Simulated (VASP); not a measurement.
# NiAgF3 (Pm-3m) in VASP: further runs

Aim: see how the results for NiAgF3 move with the level of theory and the settings. Levels: BLYP, LDA. Tasks: single point.

Program: VASP 6.6.1. These are calculated values, not measurements. Logs are shortened: lines on timing, memory, paths and dates and some standing lists are left out, and cuts for length are marked.

## (1) The cell of the first run

The structure is cubic, space group Pm-3m (No. 221). The conventional cell has a = 4.004 Å, b = 4.004 Å, c = 4.004 Å, α = 90.00°, β = 90.00°, γ = 90.00°. Within 2.7 Å of Ni (site symmetry m-3m) lie 6 F at 2.00 Å. Within 3.7 Å of Ag (site symmetry m-3m) lie 12 F at 2.83 Å and 8 Ni at 3.47 Å. Within 2.7 Å of F (site symmetry 4/mmm) lie 2 Ni at 2.00 Å.

## (2) Single point, BLYP, collinear spin, ferromagnetic start

Contents of INCAR:

```
SYSTEM = NiAgF3
PREC     = Accurate       ! precision mode
ENCUT    = 600            ! plane-wave cutoff, eV
EDIFF    = 1E-6           ! SCF threshold, eV
ISMEAR   = 0              ! smearing method
SIGMA    = 0.1            ! smearing width, eV
LREAL    = .FALSE.        ! projectors in reciprocal space
LASPH    = .TRUE.         ! aspherical terms in the spheres
NELM     = 200            ! most SCF steps
ALGO     = Normal         ! electronic algorithm
ISIF     = 2              ! what is computed and relaxed
LWAVE    = .FALSE.        ! write WAVECAR
LCHARG   = .FALSE.        ! write CHGCAR
ISPIN    = 2              ! spin polarisation
MAGMOM   = 2 0 0 0 0      ! initial moments
LORBIT   = 11             ! projections on sites
LMAXMIX  = 4              ! l up to which the mixer works
GGA      = B5             ! functional
ALDAX    = 1.0          
AGGAX    = 1.0          
AGGAC    = 1.0          
ALDAC    = 0.0          
NBANDS   = 33             ! bands
GGA_COMPAT= .FALSE.
```

Contents of KPOINTS:

```
Automatic mesh
0
G
  5 5 5
  0 0 0
```

Contents of POSCAR:

```
NiAgF3
1.0
    4.0039540000      0.0000000000      0.0000000000
    0.0000000000      4.0039540000      0.0000000000
    0.0000000000      0.0000000000      4.0039540000
Ni Ag F
1 1 3
Direct
    0.0000000000      0.0000000000      0.0000000000
    0.5000000000      0.5000000000      0.5000000000
    0.5000000000      0.0000000000      0.0000000000
    0.0000000000      0.0000000000      0.5000000000
    0.0000000000      0.5000000000      0.0000000000
```

Potentials or basis: VASP PAW PBE potentials, release 64 (Ni, Ag, F).

The run is started by

```console
cat potpaw_PBE.64/Ni/POTCAR potpaw_PBE.64/Ag/POTCAR potpaw_PBE.64/F/POTCAR > POTCAR
mpirun -np 1 vasp_std > vasp.out
```

OUTCAR:

```text
SYSTEM = NiAgF3
   PREC = Accurate
   ENCUT = 600
   EDIFF = 1E-6
   ISMEAR = 0
   LREAL = .FALSE.
   LASPH = .TRUE.
   NELM = 200
   ISIF = 2
   ISPIN = 2
   LORBIT = 11
   GGA = B5

 ion  position               nearest neighbor table
   1  0.000  0.000  0.000-   3 2.00   4 2.00   5 2.00   4 2.00   5 2.00   3 2.00
   2  0.500  0.500  0.500-
   3  0.500  0.000  0.000-   1 2.00   1 2.00
   4  0.000  0.000  0.500-   1 2.00   1 2.00
   5  0.000  0.500  0.000-   1 2.00   1 2.00

  LATTYP: Found a simple cubic cell.
 ALAT       =     4.0039540000

  Lattice vectors:

 A1 = (   4.0039540000,   0.0000000000,   0.0000000000)
 A2 = (   0.0000000000,   4.0039540000,   0.0000000000)
 A3 = (   0.0000000000,   0.0000000000,   4.0039540000)

Analysis of symmetry for initial positions (statically):
=====================================================================
 Subroutine PRICEL returns:
 Original cell was already a primitive cell.

 Routine SETGRP: Setting up the symmetry group for a
 simple cubic supercell.

 Subroutine GETGRP returns: Found 48 space group operations
 (whereof 48 operations were pure point group operations)
 out of a pool of 48 trial point group operations.

The static configuration has the point symmetry O_h .

Analysis of symmetry for dynamics (positions and initial velocities):
=====================================================================
 Subroutine PRICEL returns:
 Original cell was already a primitive cell.

 Routine SETGRP: Setting up the symmetry group for a
 simple cubic supercell.

 Subroutine GETGRP returns: Found 48 space group operations
 (whereof 48 operations were pure point group operations)
 out of a pool of 48 trial point group operations.

The dynamic configuration has the point symmetry O_h .

Analysis of structural, dynamic, and magnetic symmetry:
=====================================================================
 Subroutine PRICEL returns:
 Original cell was already a primitive cell.

 Routine SETGRP: Setting up the symmetry group for a
 simple cubic supercell.

 Subroutine GETGRP returns: Found 48 space group operations
 (whereof 48 operations were pure point group operations)
 out of a pool of 48 trial point group operations.

The overall configuration has the point symmetry O_h .

 Subroutine INISYM returns: Found 48 space group operations
 (whereof 48 operations are pure point group operations),
 and found     1 'primitive' translations

----------------------------------------------------------------------------------------

                                     Primitive cell

  volume of cell :      64.1900

  direct lattice vectors                    reciprocal lattice vectors
     4.003954000  0.000000000  0.000000000     0.249753119  0.000000000  0.000000000
     0.000000000  4.003954000  0.000000000     0.000000000  0.249753119  0.000000000
     0.000000000  0.000000000  4.003954000     0.000000000  0.000000000  0.249753119

  length of vectors
     4.003954000  4.003954000  4.003954000     0.249753119  0.249753119  0.249753119

  position of ions in fractional coordinates (direct lattice)
     0.000000000  0.000000000  0.000000000
     0.500000000  0.500000000  0.500000000
     0.500000000  0.000000000  0.000000000
     0.000000000  0.000000000  0.500000000
     0.000000000  0.500000000  0.000000000

  ion indices of the primitive-cell ions
   primitive index   ion index
                 1           1
                 2           2
                 3           3
                 4           4
                 5           5

----------------------------------------------------------------------------------------

 KPOINTS: Automatic mesh

Automatic generation of k-mesh.
 Grid dimensions read from file:
 generate k-points for:    5    5    5

 Generating k-lattice:

  Cartesian coordinates                     Fractional coordinates (reciprocal lattice)
     0.049950624  0.000000000  0.000000000     0.200000000  0.000000000  0.000000000
     0.000000000  0.049950624  0.000000000     0.000000000  0.200000000  0.000000000
     0.000000000  0.000000000  0.049950624     0.000000000  0.000000000  0.200000000

  Length of vectors
     0.049950624  0.049950624  0.049950624

  Shift w.r.t. Gamma in fractional coordinates (k-lattice)
     0.000000000  0.000000000  0.000000000

 Subroutine IBZKPT returns following result:
 ===========================================

 Found     10 irreducible k-points:

 Following reciprocal coordinates:
            Coordinates               Weight
  0.000000  0.000000  0.000000      1.000000
  0.200000  0.000000  0.000000      6.000000
  0.400000  0.000000  0.000000      6.000000
  0.200000  0.200000  0.000000     12.000000
  0.400000  0.200000  0.000000     24.000000
  0.400000  0.400000  0.000000     12.000000
  0.200000  0.200000  0.200000      8.000000
  0.400000  0.200000  0.200000     24.000000
  0.400000  0.400000  0.200000     24.000000
  0.400000  0.400000  0.400000      8.000000
   k-points           NKPTS =     10   k-points in BZ     NKDIM =     10   number of bands    NBANDS=     33
   number of dos      NEDOS =    301   number of ions     NIONS =      5
   total plane-waves  NPLWV =  32768
   dimension x,y,z NGX =    32 NGY =   32 NGZ =   32
   dimension x,y,z NGXF=    64 NGYF=   64 NGZF=   64
   ions per type =               1   1   3
   NGX,Y,Z   is equivalent  to a cutoff of  13.29, 13.29, 13.29 a.u.
   NGXF,Y,Z  is equivalent  to a cutoff of  26.57, 26.57, 26.57 a.u.
 SYSTEM =  NiAgF3
   PREC   = accura    normal or accurate (medium, high low for compatibility)
   ISTART =      0    job   : 0-new  1-cont  2-samecut
   ICHARG =      2    charge: 1-file 2-atom 10-const
   ISPIN  =      2    spin polarized calculation?
   LNONCOLLINEAR =      F non collinear calculations
   LSORBIT =      F    spin-orbit coupling
   LASPH  =      T    aspherical Exc in radial PAW
   ENCUT  =  600.0 eV  44.10 Ry    6.64 a.u.   8.00  8.00  8.00*2*pi/ulx,y,z
   NELM   =    200;   NELMIN=  2; NELMDL= -5     # of ELM steps
   EDIFF  = 0.1E-05   stopping-criterion for ELM
   LREAL  =      F    real-space projection
   EDIFFG = 0.1E-04   stopping-criterion for IOM
   NSW    =      0    number of steps for IOM
   IBRION =     -1    ionic relax: 0-MD 1-quasi-New 2-CG
   NFREE  =      0    steps in history (QN), initial steepest desc. (CG)
   ISIF   =      2    stress and relaxation
   ISYM   =      2    0-nonsym 1-usesym 2-fastsym
   POTIM  = 0.5000    time-step for ionic-motion
   TEBEG  =    0.0;   TEEND  =   0.0 temperature during run
   PSTRESS=    0.0 pullay stress
   NELECT =      42.0000    total number of electrons
   NUPDOWN=      -1.0000    fix difference up-down
   EMIN   =  10.00;   EMAX   =-10.00  energy-range for DOS
   EFERMI =   0.00;   METHOD = LEGACY
   ISMEAR =     0;   SIGMA  =   0.10  broadening in eV -4-tet -1-fermi 0-gaus
   EFERMI_NEDOS =   21; number of points for ismear=-14 and -15
   IALGO  =     38    algorithm
   IMIX   =      4    mixing-type and parameters
     AMIX     =   0.40;   BMIX     =  1.00
     AMIX_MAG =   1.60;   BMIX_MAG =  1.00
  volume/ion in A,a.u.               =      12.84        86.64
  Fermi-wavevector in a.u.,A,eV,Ry     =   1.421245  2.685763 27.482903  2.019936
  Thomas-Fermi vector in A             =   2.542075
   LORBIT       =     11    0 simple, 1 ext, 2 COOP (PROOUT), +10 PAW based schemes
   GGA     = B5    functional components
   LHFCALC =     F    Hartree Fock is set to
   AEXX    =    0.0000 exact exchange contribution
   IVDW    =     0    specifies the selected vdW correction
   LEPSILON=     F    determine dielectric tensor
   LRPA    =     F    only Hartree local field effects (RPA)
 spin polarized calculation
 Gauss-broadening in eV      SIGMA  =   0.10
  energy-cutoff  :      600.00
  volume of cell :       64.19
 maximum number of plane-waves:      2164
 NGX is ok and might be reduce to    32
   NGX = 15   NGY = 15   NGZ = 15

 number of electron      42.0000028 magnetization       2.0000062

 Free energy of the ion-electron system (eV)
  ---------------------------------------------------
  ext. energy  EPLUGINS =         0.00000000
  ---------------------------------------------------
  free energy    TOTEN  =       -19.41677216 eV

  energy without entropy =      -19.41677216  energy(sigma->0) =      -19.41677216

 E-fermi :   3.5055     XC(G=0): -10.1787

 val. band max:        3.0934915648   @ k =   0.4000   0.4000   0.0000
 cond. band min:       3.8702240062   @ k =   0.0000   0.0000   0.0000
 fundamental gap:      0.7767324414
 Fermi energy:         3.5054924759

 spin component 1

 k-point     1 :       0.0000    0.0000    0.0000
  band No.  band energies     occupation
      1     -19.7960      1.00000
      2     -19.1238      1.00000
      3     -19.1238      1.00000
      4      -2.3743      1.00000
      5      -2.3743      1.00000
      6      -2.3743      1.00000
[... 349 lines left out ...]
     32      22.7775      0.00000
     33      22.9520      0.00000
 Fermi energy:         3.5054924759

 spin component 2

 k-point     1 :       0.0000    0.0000    0.0000
  band No.  band energies     occupation
      1     -19.6407      1.00000
      2     -18.9541      1.00000
      3     -18.9541      1.00000
      4      -2.1657      1.00000
      5      -2.1657      1.00000
      6      -2.1656      1.00000
[... 349 lines left out ...]
     32      22.7995      0.00000
     33      23.1361      0.00000

------------------------ aborting loop because EDIFF is reached ----------------------------------------

  FORCE on cell =-STRESS in cart. coord.  units (eV):
  Direction    XX          YY          ZZ          XY          YZ          ZX
  --------------------------------------------------------------------------------------
  -------------------------------------------------------------------------------------
  Total        1.6125790      1.6125790      1.6125790      0.0000000     -0.0000000      0.0000000
  in kB       40.2498576     40.2498576     40.2498576      0.0000000     -0.0000000      0.0000000
  external PRESSURE =      40.2498576 kB  Pullay stress =       0.0000000 kB

 VOLUME and BASIS-vectors are now :
 -----------------------------------------------------------------------------
  energy-cutoff  :      600.00
  volume of cell :       64.19
      direct lattice vectors                 reciprocal lattice vectors
     4.003954000  0.000000000  0.000000000     0.249753119  0.000000000  0.000000000
     0.000000000  4.003954000  0.000000000     0.000000000  0.249753119  0.000000000
     0.000000000  0.000000000  4.003954000     0.000000000  0.000000000  0.249753119

 POSITION                                       TOTAL-FORCE (eV/Angst)
 -----------------------------------------------------------------------------------
      0.00000      0.00000      0.00000         0.000000      0.000000      0.000000
      2.00198      2.00198      2.00198         0.000000      0.000000      0.000000
      2.00198      0.00000      0.00000         0.000000      0.000000      0.000000
      0.00000      0.00000      2.00198         0.000000      0.000000      0.000000
      0.00000      2.00198      0.00000         0.000000      0.000000      0.000000
 -----------------------------------------------------------------------------------
    total drift:                                0.000000      0.000000     -0.000000

  FREE ENERGIE OF THE ION-ELECTRON SYSTEM (eV)
  ---------------------------------------------------
  free  energy   TOTEN  =       -19.4167721578 eV

  energy  without entropy=      -19.4167721570  energy(sigma->0) =      -19.41677216

 total charge

# of ion       s       p       d       tot
------------------------------------------
    1        0.287   0.376   8.153   8.816
    2        0.085   0.057   9.440   9.581
    3        1.722   4.345   0.000   6.067
    4        1.722   4.345   0.000   6.067
    5        1.722   4.345   0.000   6.067
--------------------------------------------------
tot          5.539  13.466  17.593  36.598

 magnetization (x)

# of ion       s       p       d       tot
------------------------------------------
    1        0.011   0.012   1.716   1.739
    2       -0.001  -0.000   0.001  -0.000
    3        0.006   0.073   0.000   0.079
    4        0.006   0.073   0.000   0.079
    5        0.006   0.073   0.000   0.079
--------------------------------------------------
tot          0.029   0.229   1.717   1.976
```

Wall time 99 s (1 thread of AMD EPYC 7R43 (Zen 3), shared host); peak memory 0.19 GiB.

What came out:

| Quantity | Value |
| --- | --- |
| Free energy | -19.4168 eV |
| Pressure | 4.0 GPa |
| Band gap on the k mesh | 0.78 eV (least direct gap 1.20 eV) |
| Net moment | 2.00 μB per cell |
| Site moments | Ni +1.74; Ag -0.00; F +0.08 μB |
| Valence electrons inside the program's atomic spheres | Ni 8.82; Ag 9.58; F 6.07 |

Caveat: the cell stands under pressure; the PAW data sets were made with another functional, which shifts forces and pressure a little; an odd mesh through Γ misses points on the zone boundary, where band edges can lie; a cell with one magnetic atom can't hold antiferromagnetic order, which such compounds often take.

## (3) Single point, LDA, collinear spin, ferromagnetic start

Contents of INCAR:

```
SYSTEM = NiAgF3
PREC = Accurate ; ENCUT = 600
EDIFF = 1E-6 ; ISMEAR = 0
SIGMA = 0.1 ; LREAL = .FALSE.
LASPH = .TRUE. ; NELM = 200
ALGO = Normal ; ISIF = 2
LWAVE = .FALSE. ; LCHARG = .TRUE.
ISPIN = 2 ; MAGMOM = 2 0 0 0 0
LORBIT = 11 ; LMAXMIX = 4
LELF = .TRUE. ; LVHAR = .TRUE.
NBANDS = 33 ; GGA_COMPAT = .FALSE.
```

Contents of KPOINTS:

```
regular mesh
0
G
  5 5 5
  0 0 0
```

POSCAR is that of step 2.

Potentials or basis: VASP PAW LDA potentials, release 64 (Ni, Ag, F).

The run is started by

```console
cat potpaw_LDA.64/Ni/POTCAR potpaw_LDA.64/Ag/POTCAR potpaw_LDA.64/F/POTCAR > POTCAR
mpirun -np 1 vasp_std > vasp.out
```

Wall time 58 s (1 thread of AMD EPYC 7R43 (Zen 3), shared host); peak memory 0.15 GiB.

The run converged. Its results:

* Free energy: -23.1141 eV
* Pressure: -12.2 GPa
* Net moment: 1.18 μB per cell
* Site moments: Ni +1.04; Ag +0.00; F +0.04 μB
* Valence electrons inside the program's atomic spheres: Ni 8.91; Ag 9.56; F 6.01

Levels at points of the mesh, in eV from the Fermi level:
Spin up:
```
           k point  band 19  band 20  band 21  band 22  band 23  band 24  band 25  band 26
(0.00, 0.00, 0.00)    -1.75    -1.52    -1.52    -1.52    -0.01     6.78    10.07    10.07
```
Spin down:
| k point | band 18 | band 19 | band 20 | band 21 | band 22 | band 23 |
| --- | --- | --- | --- | --- | --- | --- |
| (0.00, 0.00, 0.00) | -0.88 | -0.88 | -0.88 | -0.30 | -0.30 | 0.00 |

Caveat: the cell stands under tension; a cell with one magnetic atom can't hold antiferromagnetic order, which such compounds often take; semilocal functionals often make such compounds metallic where correlation or magnetic order opens a gap, which also shifts bond lengths. With open d or f shells a metallic result of LDA can be an artefact of self-interaction; +U or a hybrid may open a gap.
